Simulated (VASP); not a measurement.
# Be32PC15 (a cell with a defect) in VASP: electric field gradients with HSE06

Aim: the electric field gradients of Be32PC15 (a cell with a defect) with HSE06.

All numbers are computed with VASP 6.6.1; they aren't measurements. Logs are shortened: lines on timing, memory, paths and dates and some standing lists are left out, and cuts for length are marked.

### 1 The cell of the first run

The cell holds a defect, 48 atoms: a = 7.497 Å, b = 7.497 Å, c = 7.497 Å, α = 109.47°, β = 109.47°, γ = 109.47°.

### 2 Electric field gradients, HSE06, collinear spin

POSCAR

```
Be32PC15
1.0
   -4.3283941192      4.3283941192      4.3283941192
    4.3283941192     -4.3283941192      4.3283941192
    4.3283941192      4.3283941192     -4.3283941192
Be C P
32 15 1
Direct
   -0.0025545064     -0.0031923826      0.2490874697
   -0.0025660536      0.2491805207     -0.0032781352
    0.0016106580      0.4989093696      0.7512078891
    0.0016645614      0.7513151482      0.4988295092
    0.2218837640     -0.0284965499     -0.0285422524
    0.2471866881      0.2491787812      0.7470303676
    0.2498314262      0.5016435431      0.5014961288
    0.2472191987      0.7470965662      0.2491629888
    0.4994958240     -0.0032183679      0.7469913101
    0.4995460608      0.2491847440      0.5266808897
    0.4996209326      0.5268794515      0.2491597890
    0.4995412310      0.7471039015     -0.0032504153
    0.7519714164     -0.0005026180      0.5014972757
    0.7771929507      0.2492265023      0.2491575207
    0.7518982903      0.5015815610     -0.0006187761
    0.7492901760      0.7512635973      0.7512297570
   -0.0025614234     -0.0005313864      0.7470373807
    0.0017045635      0.2492229950      0.5015033939
    0.0016364051      0.5015526733      0.2490658066
   -0.0025182020      0.7470758649     -0.0005933310
    0.2472088472     -0.0031203102      0.4988727942
    0.2218997413      0.2492184950      0.2491701011
    0.2471754217      0.4989041342     -0.0032821360
    0.2497960897      0.7470709355      0.7470375142
    0.4995478234     -0.0284146979      0.2491603189
    0.4996124958      0.2492132782     -0.0284993820
    0.4995179241      0.5015303756      0.7512009125
    0.4996132502      0.7513498748      0.5015177631
    0.7492771306     -0.0031965220     -0.0032861277
    0.7518893149      0.2491945616      0.7512441873
    0.7771718032      0.5268028273      0.5266741983
    0.7519027457      0.7513245855      0.2490848315
   -0.0048942156     -0.0030103554     -0.0030738346
   -0.0004424818      0.2491926666      0.7491430000
    0.0040021558      0.5014100453      0.5013618975
   -0.0004712406      0.7491930129      0.2491019181
    0.2473294918     -0.0030305295      0.7446623493
    0.2473597760      0.2492086809      0.5013918258
    0.2473362734      0.5014441302      0.2491547222
    0.2473293768      0.7447534991     -0.0030971748
    0.4995801618     -0.0030076654      0.5013590253
    0.4995668373      0.5014495669     -0.0030743739
    0.4995465788      0.7492058072      0.7491251901
    0.7517934998     -0.0029921732      0.2491678636
    0.7517799701      0.2492152807     -0.0030829769
    0.7517830478      0.5014087211      0.7535490636
    0.7517989319      0.7536569093      0.5013768779
    0.4994628243      0.2491691214      0.2490394532
```

INCAR.step1

```
PREC = Accurate
ENCUT = 520
ISMEAR = 0
SIGMA = 0.01
LREAL = Auto
LASPH = T
NELM = 150
ALGO = Normal
ISIF = 2
LWAVE = T
LCHARG = F
ISPIN = 2
MAGMOM = 0 0 0 0 0.01 0 0 0 0 0.01 0.01 0 0 0.01 0 0 0 0 0 0 0 0.01 0 0 0.01 0.01 0 0 0 0 0.01 0 0 0.03 0 0.03 0 0 0 0 0 0 0.03 0 0 0 0 0.03
LORBIT = 11
NUPDOWN = 1.0
GGA = PE
EDIFF = 1E-5
NBANDS = 98
LUSENCCL = F
```

INCAR.step2

```
PREC = Accurate
ENCUT = 520
EDIFF = 1E-8
ISMEAR = 0
SIGMA = 0.01
LREAL = Auto
LASPH = T
NELM = 150
ALGO = Normal
ISIF = 2
LWAVE = F
LCHARG = F
ISPIN = 2
MAGMOM = 0 0 0 0 0.01 0 0 0 0 0.01 0.01 0 0 0.01 0 0 0 0 0 0 0 0.01 0 0 0.01 0.01 0 0 0 0 0.01 0 0 0.03 0 0.03 0 0 0 0 0 0 0.03 0 0 0 0 0.03
LORBIT = 11
NUPDOWN = 1.0
GGA = PE
LHFCALC = T
HFSCREEN = 0.2079
PRECFOCK = Fast
LEFG = T
ISTART = 1
NBANDS = 98
LUSENCCL = F
```

KPOINTS

```
regular mesh
0
Gamma
  1 1 1
```

Potentials or basis: VASP PAW PBE potentials, release 64 (Be, C, P).

Launch:

```console
$ cat potpaw_PBE.64/Be/POTCAR potpaw_PBE.64/C/POTCAR potpaw_PBE.64/P/POTCAR > POTCAR
$ cp INCAR.step1 INCAR
$ mpirun -np 1 vasp_std > vasp.out
$ cp INCAR.step2 INCAR
$ mpirun -np 1 vasp_std > vasp.out
```

OUTCAR:

```text
PREC = Accurate
   ENCUT = 520
   EDIFF = 1E-8
   ISMEAR = 0
   LREAL = Auto
   LASPH = T
   NELM = 150
   ISIF = 2
   ISPIN = 2
   LORBIT = 11
   NUPDOWN = 1.0
   GGA = PE
   LHFCALC = T
   HFSCREEN = 0.2079
   PRECFOCK = Fast
   ISTART = 1

 ion  position               nearest neighbor table
   1  0.997  0.997  0.249-  44 1.84  36 1.86  33 1.89  38 1.89  22 2.07  32 2.13  20 2.16  21 2.16
                            29 2.17  18 2.17
   2  0.997  0.249  0.997-  45 1.84  34 1.86  33 1.89  39 1.89  22 2.07  30 2.13  17 2.16  23 2.16
                            19 2.17  29 2.17
   3  0.002  0.499  0.751-  40 1.84  34 1.86  46 1.89  35 1.89  31 2.07  23 2.13  30 2.16  18 2.16
                            20 2.17  24 2.17
   4  0.002  0.751  0.499-  37 1.84  36 1.86  47 1.89  35 1.89  31 2.07  21 2.13  19 2.16  32 2.16
                            24 2.17  17 2.17
   5  0.222  0.972  0.971-  40 1.84  33 1.84  37 1.84  24 2.07  20 2.07  17 2.07  48 2.08
   6  0.247  0.249  0.747-  38 1.84  34 1.86  37 1.89  42 1.89  26 2.07  18 2.13  23 2.16  17 2.16
                            21 2.17  27 2.17
   7  0.250  0.502  0.501-  35 1.84  43 1.86  39 1.89  38 1.89  22 2.07  24 2.13  28 2.16  27 2.16
                            19 2.17  18 2.17
   8  0.247  0.747  0.249-  39 1.84  36 1.86  41 1.89  40 1.89  25 2.07  19 2.13  20 2.16  21 2.16
                            28 2.17  23 2.17
   9  0.499  0.997  0.747-  41 1.84  43 1.86  37 1.89  45 1.89  26 2.07  28 2.13  24 2.16  29 2.16
                            21 2.17  30 2.17
[... 67 lines left out ...]
  47  0.752  0.754  0.501-  11 1.84  31 1.84  17 1.84  13 1.84  28 1.89  16 1.89   4 1.89  32 1.89

  48  0.499  0.249  0.249-  26 2.08  10 2.08   5 2.08  11 2.08  22 2.08  25 2.08  31 2.08  14 2.08

  LATTYP: Found a body centered cubic cell.
 ALAT       =     8.6567882384

  Lattice vectors:

 A1 = (  -4.3283941192,   4.3283941192,   4.3283941192)
 A2 = (   4.3283941192,  -4.3283941192,   4.3283941192)
 A3 = (   4.3283941192,   4.3283941192,  -4.3283941192)

Analysis of symmetry for initial positions (statically):
=====================================================================
 Subroutine PRICEL returns:
 Original cell was already a primitive cell.

 Routine SETGRP: Setting up the symmetry group for a
 body centered cubic supercell.

 Subroutine GETGRP returns: Found  1 space group operations
 (whereof  1 operations were pure point group operations)
 out of a pool of 48 trial point group operations.

The static configuration has the point symmetry C_1 .

Analysis of symmetry for dynamics (positions and initial velocities):
=====================================================================
 Subroutine PRICEL returns:
 Original cell was already a primitive cell.

 Routine SETGRP: Setting up the symmetry group for a
 body centered cubic supercell.

 Subroutine GETGRP returns: Found  1 space group operations
 (whereof  1 operations were pure point group operations)
 out of a pool of 48 trial point group operations.

The dynamic configuration has the point symmetry C_1 .

Analysis of structural, dynamic, and magnetic symmetry:
=====================================================================
 Subroutine PRICEL returns:
 Original cell was already a primitive cell.

 Routine SETGRP: Setting up the symmetry group for a
 body centered cubic supercell.

 Subroutine GETGRP returns: Found  1 space group operations
 (whereof  1 operations were pure point group operations)
 out of a pool of 48 trial point group operations.

The overall configuration has the point symmetry C_1 .

 Subroutine INISYM returns: Found  1 space group operations
 (whereof  1 operations are pure point group operations),
 and found     1 'primitive' translations

[... 219 lines left out ...]
 E-fermi :   7.5830     XC(G=0):  -9.4430

 val. band max:        8.2980451604   @ k =   0.0000   0.0000   0.0000
 cond. band min:       9.4034619047   @ k =   0.0000   0.0000   0.0000
 fundamental gap:      1.1054167443
 Fermi energy:         8.3502673202

 spin component 1

 k-point     1 :       0.0000    0.0000    0.0000
  band No.  band energies     occupation
      1      -9.2830      1.00000
      2      -6.6256      1.00000
      3      -6.6252      1.00000
      4      -6.6251      1.00000
      5      -6.5975      1.00000
      6      -6.5974      1.00000
[... 68 lines left out ...]
     75      13.5094      0.00000
     76      13.5095      0.00000
 Fermi energy:         7.5830344494

 spin component 2

 k-point     1 :       0.0000    0.0000    0.0000
  band No.  band energies     occupation
      1      -9.2224      1.00000
      2      -6.5986      1.00000
      3      -6.5982      1.00000
      4      -6.5981      1.00000
      5      -6.5254      1.00000
      6      -6.5252      1.00000
[... 68 lines left out ...]
     75      13.6062      0.00000
     76      13.6063      0.00000
 [bands above 76 left out]

------------------------ aborting loop because EDIFF is reached ----------------------------------------

  FORCE on cell =-STRESS in cart. coord.  units (eV):
  Direction    XX          YY          ZZ          XY          YZ          ZX
  --------------------------------------------------------------------------------------
  -------------------------------------------------------------------------------------
  Total       11.4745010     11.4625038     11.4909608     -0.0404077     -0.0447147     -0.0395282
  in kB       56.6766280     56.6173694     56.7579288     -0.1995878     -0.2208616     -0.1952437
  external PRESSURE =      56.6839754 kB  Pullay stress =       0.0000000 kB

 VOLUME and BASIS-vectors are now :
 -----------------------------------------------------------------------------
  energy-cutoff  :      520.00
  volume of cell :      324.37
      direct lattice vectors                 reciprocal lattice vectors
    -4.328394119  4.328394119  4.328394119     0.000000000  0.115516283  0.115516283
     4.328394119 -4.328394119  4.328394119     0.115516283  0.000000000  0.115516283
     4.328394119  4.328394119 -4.328394119     0.115516283  0.115516283  0.000000000

 POSITION                                       TOTAL-FORCE (eV/Angst)
 -----------------------------------------------------------------------------------
      1.07539      1.08091      7.55376        -0.001844      0.002326     -0.010507
      1.07547      7.55294      1.08163        -0.002733     -0.007630      0.002227
      5.40403      1.09902     -1.08508        -0.004827      0.008777     -0.002685
      5.40391     -1.08565      1.10006        -0.003571     -0.002273      0.007429
      7.44950      0.96020      0.96060        -0.006387     -0.008954     -0.004494
      3.24206      3.22482     -1.08498         0.001167     -0.009707     -0.003379
[... 40 lines left out ...]
      2.17820      2.16211      4.34605        -0.006819     -0.002743     -0.006099
     -0.00543      2.16131      2.16243         0.003540      0.007831      0.002911
 -----------------------------------------------------------------------------------
    total drift:                                0.089299      0.033788      0.031483

  FREE ENERGIE OF THE ION-ELECTRON SYSTEM (eV)
  ---------------------------------------------------
  free  energy   TOTEN  =      -295.7557265542 eV

  energy  without entropy=     -295.7557265542  energy(sigma->0) =     -295.75572655

 Electric field gradients (V/A^2)
---------------------------------------------------------------------
 ion       V_xx      V_yy      V_zz      V_xy      V_xz      V_yz
---------------------------------------------------------------------
   1       0.134     0.137    -0.272     0.925    -0.001     0.019
   2       0.135    -0.272     0.137    -0.008     0.930     0.015
   3       0.137    -0.273     0.136     0.013    -0.914     0.006
   4       0.137     0.136    -0.272    -0.932     0.010     0.006
   5       0.000    -0.001     0.001     1.965     1.958     1.966
   6       0.135    -0.271     0.136     0.011     0.925    -0.000
[... 40 lines left out ...]
  47      -2.056     4.125    -2.069     0.002    -3.332    -0.010
  48      -0.013    -0.033     0.047    -0.012     0.007     0.010
---------------------------------------------------------------------

 Electric field gradients after diagonalization (V/A^2)
 (convention: |V_zz| > |V_xx| > |V_yy|)
----------------------------------------------------------------------
 ion       V_xx      V_yy      V_zz     asymmetry (V_yy - V_xx)/ V_zz
----------------------------------------------------------------------
   1      -0.789    -0.272     1.061       0.488
   2      -0.794    -0.271     1.066       0.491
   3      -0.778    -0.272     1.050       0.481
   4      -0.796    -0.272     1.068       0.490
   5      -1.969    -1.957     3.926       0.003
   6      -0.790    -0.271     1.061       0.490
[... 40 lines left out ...]
  47       4.125     1.269    -5.394       0.530
  48      -0.040    -0.008     0.048       0.674
----------------------------------------------------------------------

           NMR quadrupolar parameters

 Cq : quadrupolar parameter    Cq=e*Q*V_zz/h
 eta: asymmetry parameters     (V_yy - V_xx)/ V_zz
 Q  : nuclear electric quadrupole moment in mb (millibarn)
----------------------------------------------------------------------
 ion       Cq(MHz)       eta       Q (mb)
----------------------------------------------------------------------
   1       0.003       0.488       1.000
   2       0.003       0.491       1.000
   3       0.003       0.481       1.000
   4       0.003       0.490       1.000
   5       0.009       0.003       1.000
   6       0.003       0.490       1.000
[... 40 lines left out ...]
  47      -0.013       0.530       1.000
  48       0.000       0.674       1.000
----------------------------------------------------------------------

 total charge

# of ion       s       p       d       tot
------------------------------------------
    1        0.425   0.860   0.000   1.285
    2        0.425   0.860   0.000   1.285
    3        0.425   0.860   0.000   1.285
    4        0.425   0.860   0.000   1.285
    5        0.435   0.882   0.000   1.318
    6        0.425   0.860   0.000   1.285
[... 40 lines left out ...]
   47        0.799   1.728   0.000   2.527
   48        1.011   1.920   0.000   2.931
--------------------------------------------------
tot         26.738  55.530   0.000  82.269

 magnetization (x)

# of ion       s       p       d       tot
------------------------------------------
    1       -0.000   0.004   0.000   0.004
    2       -0.000   0.004   0.000   0.004
    3       -0.000   0.004   0.000   0.004
    4       -0.000   0.004   0.000   0.004
    5        0.001   0.011   0.000   0.012
    6       -0.000   0.004   0.000   0.004
[... 40 lines left out ...]
   47        0.003  -0.006   0.000  -0.002
   48        0.033   0.002   0.000   0.035
--------------------------------------------------
tot          0.146   0.138   0.000   0.284
```

It took 8.3 min on 1 × NVIDIA H100 80GB with 1 thread of AMD EPYC 7R13 (Zen 3), shared host; peak memory 1.4 GiB.

Results:

```
Free energy                                           : -295.7557 eV
Pressure                                              : 5.7 GPa
Largest force                                         : 0.023 eV/Å
Net moment                                            : 1.00 μB per cell
Site moments                                          : Be +0.00, +0.01 (each value once); C -0.00, +0.03 (each value once); P +0.04 μB
Largest electric field gradient by atom               : Be +1.1, +3.9 (each value once); C -5.4, +0.1 (each value once); P +0.0 V/Å²
Valence electrons inside the program's atomic spheres : Be 1.28, 1.32 (each value once); C 2.53, 2.54 (each value once); P 2.93
```

Forces on the atoms (eV/Å):
```
Be  -0.002  0.002 -0.011
Be  -0.003 -0.008  0.002
Be  -0.005  0.009 -0.003
Be  -0.004 -0.002  0.007
Be  -0.006 -0.009 -0.004
Be   0.001 -0.010 -0.003
Be   0.005  0.004  0.000
Be   0.000 -0.005 -0.010
Be  -0.011  0.003 -0.001
Be   0.008  0.009 -0.007
Be   0.006 -0.011  0.002
Be  -0.011 -0.003  0.002
Be   0.001  0.008  0.000
Be  -0.011  0.006  0.005
Be  -0.001  0.002  0.009
Be   0.006 -0.003 -0.002
Be  -0.001 -0.009  0.002
Be   0.001  0.007 -0.004
Be   0.002 -0.001  0.007
Be   0.001  0.000 -0.011
Be  -0.006 -0.003 -0.012
Be   0.004 -0.009 -0.005
Be  -0.002 -0.008 -0.004
Be  -0.012  0.000  0.003
Be  -0.011  0.006 -0.005
Be  -0.008 -0.011  0.003
Be   0.007 -0.003  0.004
Be   0.006  0.002 -0.005
Be  -0.007 -0.003 -0.004
Be  -0.006  0.007  0.003
Be   0.008  0.008  0.004
Be  -0.004  0.005  0.008
C   -0.003  0.009  0.006
C    0.019  0.006  0.009
C    0.003 -0.010 -0.006
C    0.019  0.009  0.010
C    0.005  0.008  0.000
C   -0.008 -0.004  0.010
C   -0.010  0.010  0.000
C    0.005  0.003  0.004
C    0.003 -0.008  0.006
C   -0.002  0.008 -0.007
C    0.019  0.007  0.008
C    0.003 -0.010  0.001
C    0.006  0.000 -0.008
C   -0.005 -0.009 -0.001
C   -0.007 -0.003 -0.006
P    0.004  0.008  0.003
```

Electric field gradients, principal values (V/Å²):
| atom | least | middle | greatest (by size) |
| --- | --- | --- | --- |
| 1 Be | -0.272 | -0.789 | 1.061 |
| 2 Be | -0.271 | -0.794 | 1.066 |
| 3 Be | -0.272 | -0.778 | 1.050 |
| 4 Be | -0.272 | -0.796 | 1.068 |
| 5 Be | -1.957 | -1.969 | 3.926 |
| 6 Be | -0.271 | -0.790 | 1.061 |
| 7 Be | -0.272 | -0.795 | 1.067 |
| 8 Be | -0.273 | -0.791 | 1.064 |
| 9 Be | -0.272 | -0.792 | 1.064 |
| 10 Be | -1.955 | -1.960 | 3.915 |
| 11 Be | -1.952 | -1.970 | 3.922 |
| 12 Be | -0.271 | -0.791 | 1.062 |
| 13 Be | -0.272 | -0.785 | 1.058 |
| 14 Be | -1.961 | -1.966 | 3.927 |
| 15 Be | -0.271 | -0.789 | 1.061 |
| 16 Be | -0.273 | -0.779 | 1.053 |
| 17 Be | -0.272 | -0.794 | 1.065 |
| 18 Be | -0.274 | -0.785 | 1.059 |
| 19 Be | -0.273 | -0.792 | 1.065 |
| 20 Be | -0.271 | -0.791 | 1.062 |
| 21 Be | -0.273 | -0.780 | 1.054 |
| 22 Be | -1.961 | -1.964 | 3.926 |
| 23 Be | -0.271 | -0.793 | 1.064 |
| 24 Be | -0.272 | -0.787 | 1.060 |
| 25 Be | -1.958 | -1.968 | 3.926 |
| 26 Be | -1.951 | -1.973 | 3.923 |
| 27 Be | -0.273 | -0.782 | 1.055 |
| 28 Be | -0.272 | -0.787 | 1.059 |
| 29 Be | -0.273 | -0.799 | 1.072 |
| 30 Be | -0.274 | -0.784 | 1.057 |
| 31 Be | -1.952 | -1.972 | 3.924 |
| 32 Be | -0.272 | -0.795 | 1.067 |
| 33 C | 1.263 | 4.136 | -5.398 |
| 34 C | -0.048 | -0.072 | 0.120 |
| 35 C | 1.277 | 4.118 | -5.395 |
| 36 C | -0.055 | -0.066 | 0.121 |
| 37 C | 1.257 | 4.141 | -5.399 |
| 38 C | 1.267 | 4.131 | -5.398 |
| 39 C | 1.268 | 4.136 | -5.404 |
| 40 C | 1.257 | 4.134 | -5.391 |
| 41 C | 1.262 | 4.127 | -5.388 |
| 42 C | 1.255 | 4.136 | -5.391 |
| 43 C | -0.055 | -0.063 | 0.119 |
| 44 C | 1.265 | 4.127 | -5.392 |
| 45 C | 1.271 | 4.127 | -5.398 |
| 46 C | 1.248 | 4.127 | -5.375 |
| 47 C | 1.269 | 4.125 | -5.394 |
| 48 P | -0.008 | -0.040 | 0.048 |

Caveat: the k points lie up to 1.03 Å⁻¹ apart; without QUAD_EFG the Cq values of the log hold for a quadrupole moment of 1 mb, not for the nuclei; the PAW data sets were made with another functional, which shifts forces and pressure a little; the total moment is fixed, so each spin has its own Fermi level.
